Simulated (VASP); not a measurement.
# Rb2TlInCl6 (I4/m) in VASP: single point with PBEsol

Aim: the single point of Rb2TlInCl6 with PBEsol.

All numbers are computed with VASP 6.6.1; they aren't measurements. Logs are shortened: lines on timing, memory, paths and dates and some standing lists are left out, and cuts for length are marked.

## 1. The cell of the first run

Symmetry: I4/m, No. 87, tetragonal system. Conventional cell: a = 7.727 Å, b = 7.727 Å, c = 10.928 Å, α = 90.00°, β = 90.00°, γ = 90.00°. Rb (site symmetry -4) has 12 Cl at 3.83 to 3.91 Å and 4 Tl at 4.73 Å and 4 In at 4.73 Å within 5.0 Å. Within 3.9 Å of Tl (site symmetry 4/m) lie 6 Cl at 2.95 Å. Within 3.3 Å of In (site symmetry 4/m) lie 6 Cl at 2.51 Å. Cl (site symmetry m) has 1 In at 2.51 Å and 1 Tl at 2.95 Å within 3.3 Å. Cl (site symmetry 4) has 1 In at 2.51 Å and 1 Tl at 2.95 Å within 3.3 Å.

## 2. Single point, PBEsol

Input file INCAR:

```
SYSTEM = Rb2TlInCl6
PREC     = Accurate       ! precision mode
ENCUT    = 520            ! plane-wave cutoff, eV
EDIFF    = 1E-7           ! SCF threshold, eV
ISMEAR   = 0              ! smearing method
SIGMA    = 0.05           ! smearing width, eV
LREAL    = .FALSE.        ! projectors in reciprocal space
LASPH    = .TRUE.         ! aspherical terms in the spheres
NELM     = 80             ! most SCF steps
ALGO     = Normal         ! electronic algorithm
ISIF     = 2              ! what is computed and relaxed
LWAVE    = .FALSE.        ! write WAVECAR
LCHARG   = .FALSE.        ! write CHGCAR
GGA      = PS             ! functional
NBANDS   = 54             ! bands
```

Input file KPOINTS:

```
regular mesh
0
G
  4 4 4
  0 0 0
```

Input file POSCAR:

```
Rb2TlInCl6
1.0
    0.0000000000      5.4638810004      5.4638810004
    5.4638810004      0.0000000000      5.4638810004
    5.4638810004      5.4638810004      0.0000000000
Rb Tl In Cl
2 1 1 6
Direct
    0.7500000000      0.7500000000      0.7500000000
    0.2500000000      0.2500000000      0.2500000000
    0.5000000000      0.5000000000      0.5000000000
    0.0000000000      0.0000000000      0.0000000000
    0.7654315701      0.2345684299      0.2254174253
    0.2299929276      0.2299929276      0.7700070724
    0.2345684299      0.7654315701      0.7745825747
    0.2254174253      0.7745825747      0.2345684299
    0.7745825747      0.2254174253      0.7654315701
    0.7700070724      0.7700070724      0.2299929276
```

Potentials or basis: VASP PAW PBE potentials, release 64 (Rb_sv, Tl_d, In_d, Cl).

The run is started by

```
$ cat potpaw_PBE.64/Rb_sv/POTCAR potpaw_PBE.64/Tl_d/POTCAR potpaw_PBE.64/In_d/POTCAR potpaw_PBE.64/Cl/POTCAR > POTCAR
$ mpirun -np 1 vasp_std > vasp.out
```

OUTCAR:

```text
SYSTEM = Rb2TlInCl6
   PREC = Accurate
   ENCUT = 520
   EDIFF = 1E-7
   ISMEAR = 0
   LREAL = .FALSE.
   LASPH = .TRUE.
   NELM = 80
   ISIF = 2
   GGA = PS

 ion  position               nearest neighbor table
   1  0.750  0.750  0.750-   9 3.83   8 3.83   5 3.83   7 3.83  10 3.87   6 3.87   6 3.87  10 3.87
                             9 3.91   7 3.91   5 3.91   8 3.91   4 4.73   3 4.73   3 4.73   4 4.73
   2  0.250  0.250  0.250-   5 3.83   7 3.83   9 3.83   8 3.83   6 3.87  10 3.87   6 3.87  10 3.87
                             9 3.91   5 3.91   8 3.91   7 3.91   3 4.73   4 4.73   4 4.73   4 4.73
   3  0.500  0.500  0.500-   6 2.95  10 2.95   7 2.95   8 2.95   9 2.95   5 2.95   2 4.73   2 4.73
                             1 4.73   2 4.73   2 4.73   1 4.73   1 4.73   1 4.73
   4  0.000  0.000  0.000-   6 2.51  10 2.51   7 2.51   8 2.51   9 2.51   5 2.51   1 4.73   1 4.73
                             1 4.73   2 4.73   1 4.73   2 4.73   2 4.73   2 4.73
   5  0.765  0.235  0.225-   4 2.51   3 2.95   1 3.83   2 3.83   2 3.91   1 3.91
   6  0.230  0.230  0.770-   4 2.51   3 2.95   2 3.87   1 3.87   1 3.87   2 3.87
   7  0.235  0.765  0.775-   4 2.51   3 2.95   1 3.83   2 3.83   2 3.91   1 3.91
   8  0.225  0.775  0.235-   4 2.51   3 2.95   1 3.83   2 3.83   1 3.91   2 3.91
   9  0.775  0.225  0.765-   4 2.51   3 2.95   1 3.83   2 3.83   1 3.91   2 3.91
  10  0.770  0.770  0.230-   4 2.51   3 2.95   1 3.87   1 3.87   2 3.87   2 3.87

  LATTYP: Found a face centered cubic cell.
 ALAT       =    10.9277620008

  Lattice vectors:

 A1 = (   0.0000000000,   5.4638810004,   5.4638810004)
 A2 = (   5.4638810004,   0.0000000000,   5.4638810004)
 A3 = (   5.4638810004,   5.4638810004,   0.0000000000)

Analysis of symmetry for initial positions (statically):
=====================================================================
 Subroutine PRICEL returns:
 Original cell was already a primitive cell.

 Routine SETGRP: Setting up the symmetry group for a
 face centered cubic supercell.

 Subroutine GETGRP returns: Found  8 space group operations
 (whereof  8 operations were pure point group operations)
 out of a pool of 48 trial point group operations.

The static configuration has the point symmetry C_4h.

Analysis of symmetry for dynamics (positions and initial velocities):
=====================================================================
 Subroutine PRICEL returns:
 Original cell was already a primitive cell.

 Routine SETGRP: Setting up the symmetry group for a
 face centered cubic supercell.

 Subroutine GETGRP returns: Found  8 space group operations
 (whereof  8 operations were pure point group operations)
 out of a pool of 48 trial point group operations.

The dynamic configuration has the point symmetry C_4h.

[... 117 lines left out ...]
   EFERMI =   0.00;   METHOD = LEGACY
   ISMEAR =     0;   SIGMA  =   0.05  broadening in eV -4-tet -1-fermi 0-gaus
   EFERMI_NEDOS =   21; number of points for ismear=-14 and -15
   IALGO  =     38    algorithm
   IMIX   =      4    mixing-type and parameters
     AMIX     =   0.40;   BMIX     =  1.00
     AMIX_MAG =   1.60;   BMIX_MAG =  1.00
  volume/ion in A,a.u.               =      32.62       220.16
  Fermi-wavevector in a.u.,A,eV,Ry     =   1.049695  1.983636 14.991707  1.101859
  Thomas-Fermi vector in A             =   2.184668
   LORBIT       =      0    0 simple, 1 ext, 2 COOP (PROOUT), +10 PAW based schemes
   GGA     = PS    functional components
   LHFCALC =     F    Hartree Fock is set to
   AEXX    =    0.0000 exact exchange contribution
   IVDW    =     0    specifies the selected vdW correction
   LEPSILON=     F    determine dielectric tensor
   LRPA    =     F    only Hartree local field effects (RPA)
 non-spin polarized calculation
 Gauss-broadening in eV      SIGMA  =   0.05
  energy-cutoff  :      520.00
  volume of cell :      326.24
 maximum number of plane-waves:      8836
 NGX is ok and might be reduce to    60
   NGX = 29   NGY = 29   NGZ = 29

 number of electron      86.0000000 magnetization

 Free energy of the ion-electron system (eV)
  ---------------------------------------------------
  ext. energy  EPLUGINS =         0.00000000
  ---------------------------------------------------
  free energy    TOTEN  =       -33.86317759 eV

  energy without entropy =      -33.86317759  energy(sigma->0) =      -33.86317759

 E-fermi :   0.9240     XC(G=0):  -7.9055

 val. band max:        0.6231911300   @ k =   0.5000   0.5000   0.0000
 cond. band min:       2.8031440428   @ k =   0.5000   0.0000   0.0000
 fundamental gap:      2.1799529128
 Fermi energy:         0.9239967935

 k-point     1 :       0.0000    0.0000    0.0000
  band No.  band energies     occupation
      1     -25.2585      2.00000
      2     -25.2572      2.00000
      3     -14.0227      2.00000
      4     -14.0216      2.00000
      5     -13.8822      2.00000
      6     -13.3540      2.00000
[... 787 lines left out ...]
     53       7.5665      0.00000
     54       7.8421      0.00000

------------------------ aborting loop because EDIFF is reached ----------------------------------------

  FORCE on cell =-STRESS in cart. coord.  units (eV):
  Direction    XX          YY          ZZ          XY          YZ          ZX
  --------------------------------------------------------------------------------------
  -------------------------------------------------------------------------------------
  Total       -0.0707886     -0.0707886     -0.0603925     -0.0000000      0.0000000      0.0000000
  in kB       -0.3476483     -0.3476483     -0.2965924     -0.0000000      0.0000000      0.0000000
  external PRESSURE =      -0.3306297 kB  Pullay stress =       0.0000000 kB

 VOLUME and BASIS-vectors are now :
 -----------------------------------------------------------------------------
  energy-cutoff  :      520.00
  volume of cell :      326.24
      direct lattice vectors                 reciprocal lattice vectors
     0.000000000  5.463881000  5.463881000    -0.091510046  0.091510046  0.091510046
     5.463881000  0.000000000  5.463881000     0.091510046 -0.091510046  0.091510046
     5.463881000  5.463881000  0.000000000     0.091510046  0.091510046 -0.091510046

 POSITION                                       TOTAL-FORCE (eV/Angst)
 -----------------------------------------------------------------------------------
      8.19582      8.19582      8.19582         0.000000     -0.000000      0.000000
      2.73194      2.73194      2.73194         0.000000     -0.000000      0.000000
      5.46388      5.46388      5.46388         0.000000     -0.000000      0.000000
      0.00000      0.00000      0.00000         0.000000     -0.000000      0.000000
      2.51331      5.41388      5.46388        -0.002184     -0.019692      0.000000
      5.46388      5.46388      2.51331         0.000000     -0.000000     -0.000708
      8.41445      5.51388      5.46388         0.002184      0.019692      0.000000
      5.51388      2.51331      5.46388         0.019692     -0.002184      0.000000
      5.41388      8.41445      5.46388        -0.019692      0.002184      0.000000
      5.46388      5.46388      8.41445         0.000000     -0.000000      0.000708
 -----------------------------------------------------------------------------------
    total drift:                               -0.000000      0.000000      0.000000

  FREE ENERGIE OF THE ION-ELECTRON SYSTEM (eV)
  ---------------------------------------------------
  free  energy   TOTEN  =       -33.8631775864 eV

  energy  without entropy=      -33.8631775864  energy(sigma->0) =      -33.86317759
```

OSZICAR:

```text
N       E                     dE             d eps       ncg     rms          rms(c)
DAV:   1     0.737286044491E+03    0.73729E+03   -0.37803E+04  1512   0.145E+03
DAV:   2     0.540052441236E+02   -0.68328E+03   -0.65800E+03  1900   0.330E+02
DAV:   3    -0.304202654150E+02   -0.84426E+02   -0.83818E+02  1826   0.127E+02
DAV:   4    -0.349447399828E+02   -0.45245E+01   -0.45048E+01  2112   0.313E+01
DAV:   5    -0.351838604435E+02   -0.23912E+00   -0.23898E+00  2346   0.563E+00    0.101E+01
DAV:   6    -0.339543202707E+02    0.12295E+01   -0.25908E+00  2120   0.117E+01    0.674E+00
DAV:   7    -0.338516646958E+02    0.10266E+00   -0.91821E-01  2192   0.534E+00    0.254E+00
DAV:   8    -0.338597951450E+02   -0.81304E-02   -0.14110E-01  2240   0.235E+00    0.663E-01
DAV:   9    -0.338618938308E+02   -0.20987E-02   -0.96052E-03  2202   0.682E-01    0.168E-01
DAV:  10    -0.338628184108E+02   -0.92458E-03   -0.19660E-03  2096   0.173E-01    0.112E-01
DAV:  11    -0.338631490562E+02   -0.33065E-03   -0.62639E-04  1756   0.128E-01    0.267E-02
DAV:  12    -0.338631739083E+02   -0.24852E-04   -0.99453E-05  2264   0.395E-02    0.248E-02
DAV:  13    -0.338631766515E+02   -0.27431E-05   -0.52930E-06  1984   0.943E-03    0.911E-03
DAV:  14    -0.338631773588E+02   -0.70735E-06   -0.83862E-07  1720   0.424E-03    0.254E-03
DAV:  15    -0.338631776008E+02   -0.24196E-06   -0.18060E-07  1360   0.292E-03    0.133E-03
DAV:  16    -0.338631775864E+02    0.14371E-07   -0.35453E-08  1200   0.112E-03
   1 F= -.33863178E+02 E0= -.33863178E+02  d E =-.180463E-18
```

stdout:

```text
POSCAR found type information on POSCAR RbTlInCl
 POSCAR found :  4 types and      10 ions
 scaLAPACK will be used
 -----------------------------------------------------------------------------
|                                                                             |
|                                                                             |
|     You enforced a specific xc type in the INCAR file but a different       |
|     I HOPE YOU KNOW WHAT YOU ARE DOING!                                     |
|                                                                             |
 -----------------------------------------------------------------------------

 LDA part: xc-table for (Slater+PW92), standard interpolation
 POSCAR, INCAR and KPOINTS ok, starting setup
 FFT: planning ... GRIDC
 FFT: planning ... GRID_SOFT
 FFT: planning ... GRID
 WAVECAR not read
 entering main loop
```

Wall time 4.5 min (1 thread of AMD EPYC 7R13 (Zen 3), shared host); peak memory 0.62 GiB.

What came out:

```
Free energy            : -33.8632 eV
Pressure               : 0.0 GPa
Largest force          : 0.020 eV/Å
Band gap on the k mesh : 2.18 eV (least direct gap 2.94 eV)
```

Forces on the atoms (eV/Å):
```
Rb   0.000  0.000  0.000
Rb   0.000  0.000  0.000
Tl   0.000  0.000  0.000
In   0.000  0.000  0.000
Cl  -0.002 -0.020  0.000
Cl   0.000  0.000 -0.001
Cl   0.002  0.020  0.000
Cl   0.020 -0.002  0.000
Cl  -0.020  0.002  0.000
Cl   0.000  0.000  0.001
```

Caveat: the PAW data sets were made with another functional, which shifts forces and pressure a little; spin-orbit coupling is left out, which moves the levels of the heavy elements. A k mesh can miss the band edges.
